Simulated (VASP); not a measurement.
# KRb3 (P1) in VASP: a series of runs

KRb3 is run at these levels: PBEsol; tasks: single point.

All numbers are computed with VASP 6.6.1; they aren't measurements. Logs are shortened: lines on timing, memory, paths and dates and some standing lists are left out, and cuts for length are marked.

### 1 The cell of the first run

The typed cell holds 4 atoms: a = 7.074 Å, b = 7.212 Å, c = 7.251 Å, α = 89.98°, β = 90.05°, γ = 89.27°.

### 2 Single point, PBEsol (atoms moved at random and the cell strained at random)

Contents of INCAR:

```
ALGO = Fast
EDIFF = 1E-6
ENCUT = 520
GGA = PS
ISIF = 2
ISMEAR = 0
LASPH = True
LCHARG = False
LREAL = False
LWAVE = False
NBANDS = 26
NELM = 100
PREC = Accurate
SIGMA = 0.1
```

Contents of KPOINTS:

```
k-points
0
Gamma
  4 4 4
```

Contents of POSCAR:

```
KRb3
1.0
    7.0742727268      0.0456706196     -0.0029163605
    0.0456706196      7.2117179437      0.0015061123
   -0.0029163605      0.0015061123      7.2507540034
K Rb
1 3
Direct
   -0.0302035465      0.0056262844     -0.0045057392
   -0.0022551536      0.5008893678      0.5211999553
    0.4959383744      0.0068037784      0.5092604638
    0.5042794674      0.4831268815      0.0026159509
```

Potentials or basis: VASP PAW PBE potentials, release 64 (K_sv, Rb_sv).

Run with:

```bash
cat potpaw_PBE.64/K_sv/POTCAR potpaw_PBE.64/Rb_sv/POTCAR > POTCAR
mpirun -np 1 vasp_std > vasp.out
```

OUTCAR:

```text
EDIFF = 1E-6
   ENCUT = 520
   GGA = PS
   ISIF = 2
   ISMEAR = 0
   LASPH = True
   LREAL = False
   NELM = 100
   PREC = Accurate

 ion  position               nearest neighbor table
   1  0.970  0.006  0.995-   4 4.73
   2  0.998  0.501  0.521-   4 4.94   3 4.98   4 5.00   3 5.06   3 5.06   3 5.11   4 5.13   4 5.20

   3  0.496  0.007  0.509-   4 4.96   2 4.98   4 5.03   2 5.06   2 5.06   2 5.11   4 5.20   4 5.27

   4  0.504  0.483  0.003-   1 4.73   2 4.94   3 4.96   2 5.00   3 5.03   2 5.13   2 5.20   3 5.20
                             3 5.27

  LATTYP: Found a triclinic cell.
 ALAT       =     7.0744207483
 B/A-ratio  =     1.4371174533
 C/A-ratio  =     1.0249255740
 COS(alpha) =     0.0002721123
 COS(beta)  =     0.0008131055
 COS(gamma) =     0.7049086660

  Lattice vectors:

 A1 = (  -7.0742727268,  -0.0456706196,   0.0029163605)
 A2 = (  -7.1199433464,  -7.2573885633,   0.0014102482)
 A3 = (  -0.0029163605,   0.0015061123,   7.2507540034)

Analysis of symmetry for initial positions (statically):
=====================================================================
 Subroutine PRICEL returns:
 Original cell was already a primitive cell.

 Routine SETGRP: Setting up the symmetry group for a
 triclinic supercell.

 Subroutine GETGRP returns: Found  1 space group operations
 (whereof  1 operations were pure point group operations)
 out of a pool of  2 trial point group operations.

The static configuration has the point symmetry C_1 .

Analysis of symmetry for dynamics (positions and initial velocities):
=====================================================================
 Subroutine PRICEL returns:
 Original cell was already a primitive cell.

 Routine SETGRP: Setting up the symmetry group for a
 triclinic supercell.

 Subroutine GETGRP returns: Found  1 space group operations
 (whereof  1 operations were pure point group operations)
 out of a pool of  2 trial point group operations.

The dynamic configuration has the point symmetry C_1 .

 Subroutine INISYM returns: Found  1 space group operations
 (whereof  1 operations are pure point group operations),
 and found     1 'primitive' translations

----------------------------------------------------------------------------------------

                                     Primitive cell

  volume of cell :     369.9013

  direct lattice vectors                    reciprocal lattice vectors
     7.074272727  0.045670620 -0.002916360     0.141363090 -0.000895241  0.000057044
     0.045670620  7.211717944  0.001506112    -0.000895241  0.138668891 -0.000029164
    -0.002916360  0.001506112  7.250754003     0.000057044 -0.000029164  0.137916720

  length of vectors
     7.074420748  7.211862712  7.250754746     0.141365936  0.138671784  0.137916735

  position of ions in fractional coordinates (direct lattice)
     0.969796454  0.005626284  0.995494261
     0.997744846  0.500889368  0.521199955
     0.495938374  0.006803778  0.509260464
     0.504279467  0.483126881  0.002615951

  ion indices of the primitive-cell ions
   primitive index   ion index
                 1           1
                 2           2
                 3           3
                 4           4

----------------------------------------------------------------------------------------

 KPOINTS: k-points

Automatic generation of k-mesh.
 Grid dimensions read from file:
 generate k-points for:    4    4    4

 Generating k-lattice:

  Cartesian coordinates                     Fractional coordinates (reciprocal lattice)
     0.035340773 -0.000223810  0.000014261     0.250000000 -0.000000000  0.000000000
    -0.000223810  0.034667223 -0.000007291     0.000000000  0.250000000  0.000000000
     0.000014261 -0.000007291  0.034479180    -0.000000000  0.000000000  0.250000000

  Length of vectors
     0.035341484  0.034667946  0.034479184

  Shift w.r.t. Gamma in fractional coordinates (k-lattice)
     0.000000000  0.000000000  0.000000000

 Subroutine IBZKPT returns following result:
 ===========================================

 Found     36 irreducible k-points:

 Following reciprocal coordinates:
            Coordinates               Weight
  0.000000  0.000000  0.000000      1.000000
  0.250000 -0.000000  0.000000      2.000000
  0.500000 -0.000000  0.000000      1.000000
  0.000000  0.250000  0.000000      2.000000
  0.250000  0.250000  0.000000      2.000000
  0.500000  0.250000  0.000000      2.000000
[... 16 lines left out ...]
  0.000000 -0.250000  0.250000      2.000000
  0.250000 -0.250000  0.250000      2.000000
 [... further k-points ...]
   k-points           NKPTS =     36   k-points in BZ     NKDIM =     36   number of bands    NBANDS=     26
   number of dos      NEDOS =    301   number of ions     NIONS =      4
   total plane-waves  NPLWV = 157464
   dimension x,y,z NGX =    54 NGY =   54 NGZ =   54
   dimension x,y,z NGXF=   108 NGYF=  108 NGZF=  108
   ions per type =               1   3
   NGX,Y,Z   is equivalent  to a cutoff of  12.69, 12.45, 12.38 a.u.
   NGXF,Y,Z  is equivalent  to a cutoff of  25.38, 24.90, 24.76 a.u.
 SYSTEM =  unknown system
   PREC   = accura    normal or accurate (medium, high low for compatibility)
   ISTART =      0    job   : 0-new  1-cont  2-samecut
   ICHARG =      2    charge: 1-file 2-atom 10-const
   ISPIN  =      1    spin polarized calculation?
   LNONCOLLINEAR =      F non collinear calculations
   LSORBIT =      F    spin-orbit coupling
   LASPH  =      T    aspherical Exc in radial PAW
   ENCUT  =  520.0 eV  38.22 Ry    6.18 a.u.  13.15 13.41 13.48*2*pi/ulx,y,z
   NELM   =    100;   NELMIN=  2; NELMDL= -5     # of ELM steps
   EDIFF  = 0.1E-05   stopping-criterion for ELM
   LREAL  =      F    real-space projection
   EDIFFG = 0.1E-04   stopping-criterion for IOM
   NSW    =      0    number of steps for IOM
   IBRION =     -1    ionic relax: 0-MD 1-quasi-New 2-CG
   NFREE  =      0    steps in history (QN), initial steepest desc. (CG)
   ISIF   =      2    stress and relaxation
   ISYM   =      2    0-nonsym 1-usesym 2-fastsym
   POTIM  = 0.5000    time-step for ionic-motion
   TEBEG  =    0.0;   TEEND  =   0.0 temperature during run
   PSTRESS=    0.0 pullay stress
   NELECT =      36.0000    total number of electrons
   NUPDOWN=      -1.0000    fix difference up-down
   EMIN   =  10.00;   EMAX   =-10.00  energy-range for DOS
   EFERMI =   0.00;   METHOD = LEGACY
   ISMEAR =     0;   SIGMA  =   0.10  broadening in eV -4-tet -1-fermi 0-gaus
   EFERMI_NEDOS =   21; number of points for ismear=-14 and -15
   IALGO  =     68    algorithm
   IMIX   =      4    mixing-type and parameters
     AMIX     =   0.40;   BMIX     =  1.00
     AMIX_MAG =   1.60;   BMIX_MAG =  1.00
  volume/ion in A,a.u.               =      92.48       624.05
  Fermi-wavevector in a.u.,A,eV,Ry     =   0.753032  1.423025  7.715291  0.567058
  Thomas-Fermi vector in A             =   1.850379
   LORBIT       =      0    0 simple, 1 ext, 2 COOP (PROOUT), +10 PAW based schemes
   GGA     = PS    functional components
   LHFCALC =     F    Hartree Fock is set to
   AEXX    =    0.0000 exact exchange contribution
   IVDW    =     0    specifies the selected vdW correction
   LEPSILON=     F    determine dielectric tensor
   LRPA    =     F    only Hartree local field effects (RPA)
 non-spin polarized calculation
 RMM-DIIS sequential band-by-band and
 Gauss-broadening in eV      SIGMA  =   0.10
  energy-cutoff  :      520.00
  volume of cell :      369.90
 maximum number of plane-waves:      9982
 NGX is ok and might be reduce to    54
   NGX = 27   NGY = 27   NGZ = 27

 number of electron      36.0000000 magnetization

 Free energy of the ion-electron system (eV)
  ---------------------------------------------------
  ext. energy  EPLUGINS =         0.00000000
  ---------------------------------------------------
  free energy    TOTEN  =        -4.12502705 eV

  energy without entropy =       -4.10189147  energy(sigma->0) =       -4.11345926

 E-fermi :  -0.2110     XC(G=0):  -5.3983

 val. band max:       -0.2651502406   @ k =   0.5000   0.5000   0.2500
 cond. band min:      -0.1973396655   @ k =   0.0000  -0.2500   0.2500
 fundamental gap:      0.0678105750
 Fermi energy:        -0.2109827547

 k-point     1 :       0.0000    0.0000    0.0000
  band No.  band energies     occupation
      1     -32.3727      2.00000
      2     -29.0746      2.00000
      3     -29.0712      2.00000
      4     -29.0698      2.00000
      5     -15.9109      2.00000
      6     -15.9084      2.00000
[... 18 lines left out ...]
     25       1.7542      0.00000
     26       1.7659      0.00000

 k-point     2 :       0.2500   -0.0000    0.0000
  band No.  band energies     occupation
      1     -32.3727      2.00000
      2     -29.0743      2.00000
      3     -29.0712      2.00000
      4     -29.0701      2.00000
      5     -15.9110      2.00000
      6     -15.9083      2.00000
[... 18 lines left out ...]
     25       1.8596      0.00000
     26       1.9774      0.00000

 k-point     3 :       0.5000   -0.0000    0.0000
  band No.  band energies     occupation
      1     -32.3727      2.00000
      2     -29.0738      2.00000
      3     -29.0714      2.00000
      4     -29.0704      2.00000
      5     -15.9110      2.00000
      6     -15.9083      2.00000
[... 18 lines left out ...]
     25       2.2371      0.00000
     26       2.2974      0.00000

 k-point     4 :       0.0000    0.2500    0.0000
  band No.  band energies     occupation
      1     -32.3727      2.00000
      2     -29.0744      2.00000
      3     -29.0711      2.00000
      4     -29.0701      2.00000
      5     -15.9110      2.00000
      6     -15.9083      2.00000
[... 18 lines left out ...]
     25       1.8834      0.00000
     26       1.9061      0.00000
[... 496 lines left out ...]
      1     -32.3727      2.00000
      2     -29.0736      2.00000
      3     -29.0712      2.00000
      4     -29.0707      2.00000
      5     -15.9111      2.00000
      6     -15.9084      2.00000
[... 18 lines left out ...]
     25       2.2733      0.00000
     26       2.2869      0.00000

 k-point    23 :       0.0000   -0.2500    0.2500
  band No.  band energies     occupation
      1     -32.3727      2.00000
      2     -29.0740      2.00000
      3     -29.0715      2.00000
      4     -29.0701      2.00000
      5     -15.9109      2.00000
      6     -15.9084      2.00000
[... 18 lines left out ...]
     25       1.8299      0.00000
     26       1.8921      0.00000

 k-point    24 :       0.2500   -0.2500    0.2500
  band No.  band energies     occupation
      1     -32.3727      2.00000
      2     -29.0738      2.00000
      3     -29.0714      2.00000
      4     -29.0704      2.00000
      5     -15.9110      2.00000
      6     -15.9084      2.00000
[... 18 lines left out ...]
     25       2.1193      0.00000
     26       2.2463      0.00000

 [... further k-points ...]
[... 5 lines left out ...]
  --------------------------------------------------------------------------------------
  -------------------------------------------------------------------------------------
  Total       -0.6513367     -0.5852001     -0.5736184     -0.0869900     -0.0007401      0.0059790
  in kB       -2.8211766     -2.5347149     -2.4845503     -0.3767855     -0.0032055      0.0258972
  external PRESSURE =      -2.6134806 kB  Pullay stress =       0.0000000 kB

 VOLUME and BASIS-vectors are now :
 -----------------------------------------------------------------------------
  energy-cutoff  :      520.00
  volume of cell :      369.90
      direct lattice vectors                 reciprocal lattice vectors
     7.074272727  0.045670620 -0.002916360     0.141363090 -0.000895241  0.000057044
     0.045670620  7.211717944  0.001506112    -0.000895241  0.138668891 -0.000029164
    -0.002916360  0.001506112  7.250754003     0.000057044 -0.000029164  0.137916720

 POSITION                                       TOTAL-FORCE (eV/Angst)
 -----------------------------------------------------------------------------------
      6.85796      0.08637      7.21526         0.063286     -0.031457      0.038231
      7.07968      3.65863      3.77694         0.003264      0.013016     -0.046565
      3.50723      0.07248      3.69109        -0.023083     -0.034648     -0.023396
      3.58947      3.50721      0.01822        -0.043466      0.053089      0.031730
 -----------------------------------------------------------------------------------
    total drift:                               -0.000195     -0.000019     -0.000112

  FREE ENERGIE OF THE ION-ELECTRON SYSTEM (eV)
  ---------------------------------------------------
  free  energy   TOTEN  =        -4.1250270481 eV

  energy  without entropy=       -4.1018914747  energy(sigma->0) =       -4.11345926
```

It took 13 min on 1 thread of Oxide Virtual Turin-like, shared host; peak memory 0.54 GiB.

What came out:

```
Free energy            : -4.1250 eV
Pressure               : -0.3 GPa
Largest force          : 0.080 eV/Å
Band gap on the k mesh : zero (bands 18 and 19 overlap by 0.91 eV)
```

Forces on the atoms (eV/Å):
```
K    0.063 -0.031  0.038
Rb   0.003  0.013 -0.047
Rb  -0.023 -0.035 -0.023
Rb  -0.043  0.053  0.032
```

Levels at points of the mesh, in eV from the Fermi level:
| k point | band 16 | band 17 | band 18 | band 19 | band 20 | band 21 |
| --- | --- | --- | --- | --- | --- | --- |
| (0.00, 0.00, 0.00) | -12.92 | -1.93 | 0.60 | 0.74 | 0.80 | 1.25 |
| (0.50, 0.00, 0.00) | -12.93 | -1.09 | -1.01 | 1.14 | 1.32 | 1.41 |
| (0.00, 0.50, 0.00) | -12.93 | -1.12 | -1.05 | 1.15 | 1.32 | 1.39 |
| (0.50, 0.50, 0.00) | -12.92 | -0.36 | -0.32 | -0.26 | -0.21 | 1.67 |
| (0.00, 0.00, 0.50) | -12.93 | -1.13 | -1.05 | 1.15 | 1.32 | 1.42 |
| (0.50, 0.00, 0.50) | -12.92 | -0.38 | -0.31 | -0.26 | -0.22 | 1.69 |
| (0.00, 0.50, 0.50) | -12.92 | -0.39 | -0.34 | -0.31 | -0.25 | 1.76 |
| (0.50, 0.50, 0.50) | -12.92 | 0.06 | 0.19 | 0.21 | 0.22 | 0.56 |

Caveat: the cell differs from its parent crystal (atoms moved at random and the cell strained at random); the PAW data sets were made with another functional, which shifts forces and pressure a little.

### 3 Single point, PBEsol

Contents of INCAR:

```
SYSTEM = KRb3
ALGO = Fast ; EDIFF = 1E-6
ENCUT = 520 ; GGA = PS
ISIF = 2 ; ISMEAR = 0
LASPH = .TRUE. ; LCHARG = .FALSE.
LREAL = .FALSE. ; LWAVE = .FALSE.
NBANDS = 26 ; NELM = 80
PREC = Accurate ; SIGMA = 0.1
```

Contents of KPOINTS:

```
k-points
0
G
  4 4 4
  0 0 0
```

POSCAR is that of step 2.

Potentials or basis: VASP PAW PBE potentials, release 64 (K_sv, Rb_sv).

Run with:

```bash
cat potpaw_PBE.64/K_sv/POTCAR potpaw_PBE.64/Rb_sv/POTCAR > POTCAR
mpirun -np 1 vasp_std > vasp.out
```

Run time: 12 min. Hardware: 1 thread of Oxide Virtual Turin-like, shared host; peak memory 0.54 GiB.

Results (log left out):

| Quantity | Value |
| --- | --- |
| Free energy | -4.1250 eV |
| Pressure | -0.3 GPa |
| Largest force | 0.080 eV/Å |
| Band gap on the k mesh | zero (bands 18 and 19 overlap by 0.91 eV) |

Forces on the atoms (eV/Å):
```
K    0.063 -0.031  0.038
Rb   0.003  0.013 -0.047
Rb  -0.023 -0.035 -0.023
Rb  -0.043  0.053  0.032
```

Levels at points of the mesh, in eV from the Fermi level:
| k point | band 16 | band 17 | band 18 | band 19 | band 20 | band 21 |
| --- | --- | --- | --- | --- | --- | --- |
| (0.00, 0.00, 0.00) | -12.92 | -1.93 | 0.60 | 0.74 | 0.80 | 1.25 |
| (0.50, 0.00, 0.00) | -12.93 | -1.09 | -1.01 | 1.14 | 1.32 | 1.41 |
| (0.00, 0.50, 0.00) | -12.93 | -1.12 | -1.05 | 1.15 | 1.32 | 1.39 |
| (0.50, 0.50, 0.00) | -12.92 | -0.36 | -0.32 | -0.26 | -0.21 | 1.67 |
| (0.00, 0.00, 0.50) | -12.93 | -1.13 | -1.05 | 1.15 | 1.32 | 1.42 |
| (0.50, 0.00, 0.50) | -12.92 | -0.38 | -0.31 | -0.26 | -0.22 | 1.69 |
| (0.00, 0.50, 0.50) | -12.92 | -0.39 | -0.34 | -0.31 | -0.25 | 1.76 |
| (0.50, 0.50, 0.50) | -12.92 | 0.06 | 0.19 | 0.21 | 0.22 | 0.56 |

Caveat: the PAW data sets were made with another functional, which shifts forces and pressure a little.

The gap in the log of VASP goes by the Fermi energy; the results here count the filled bands.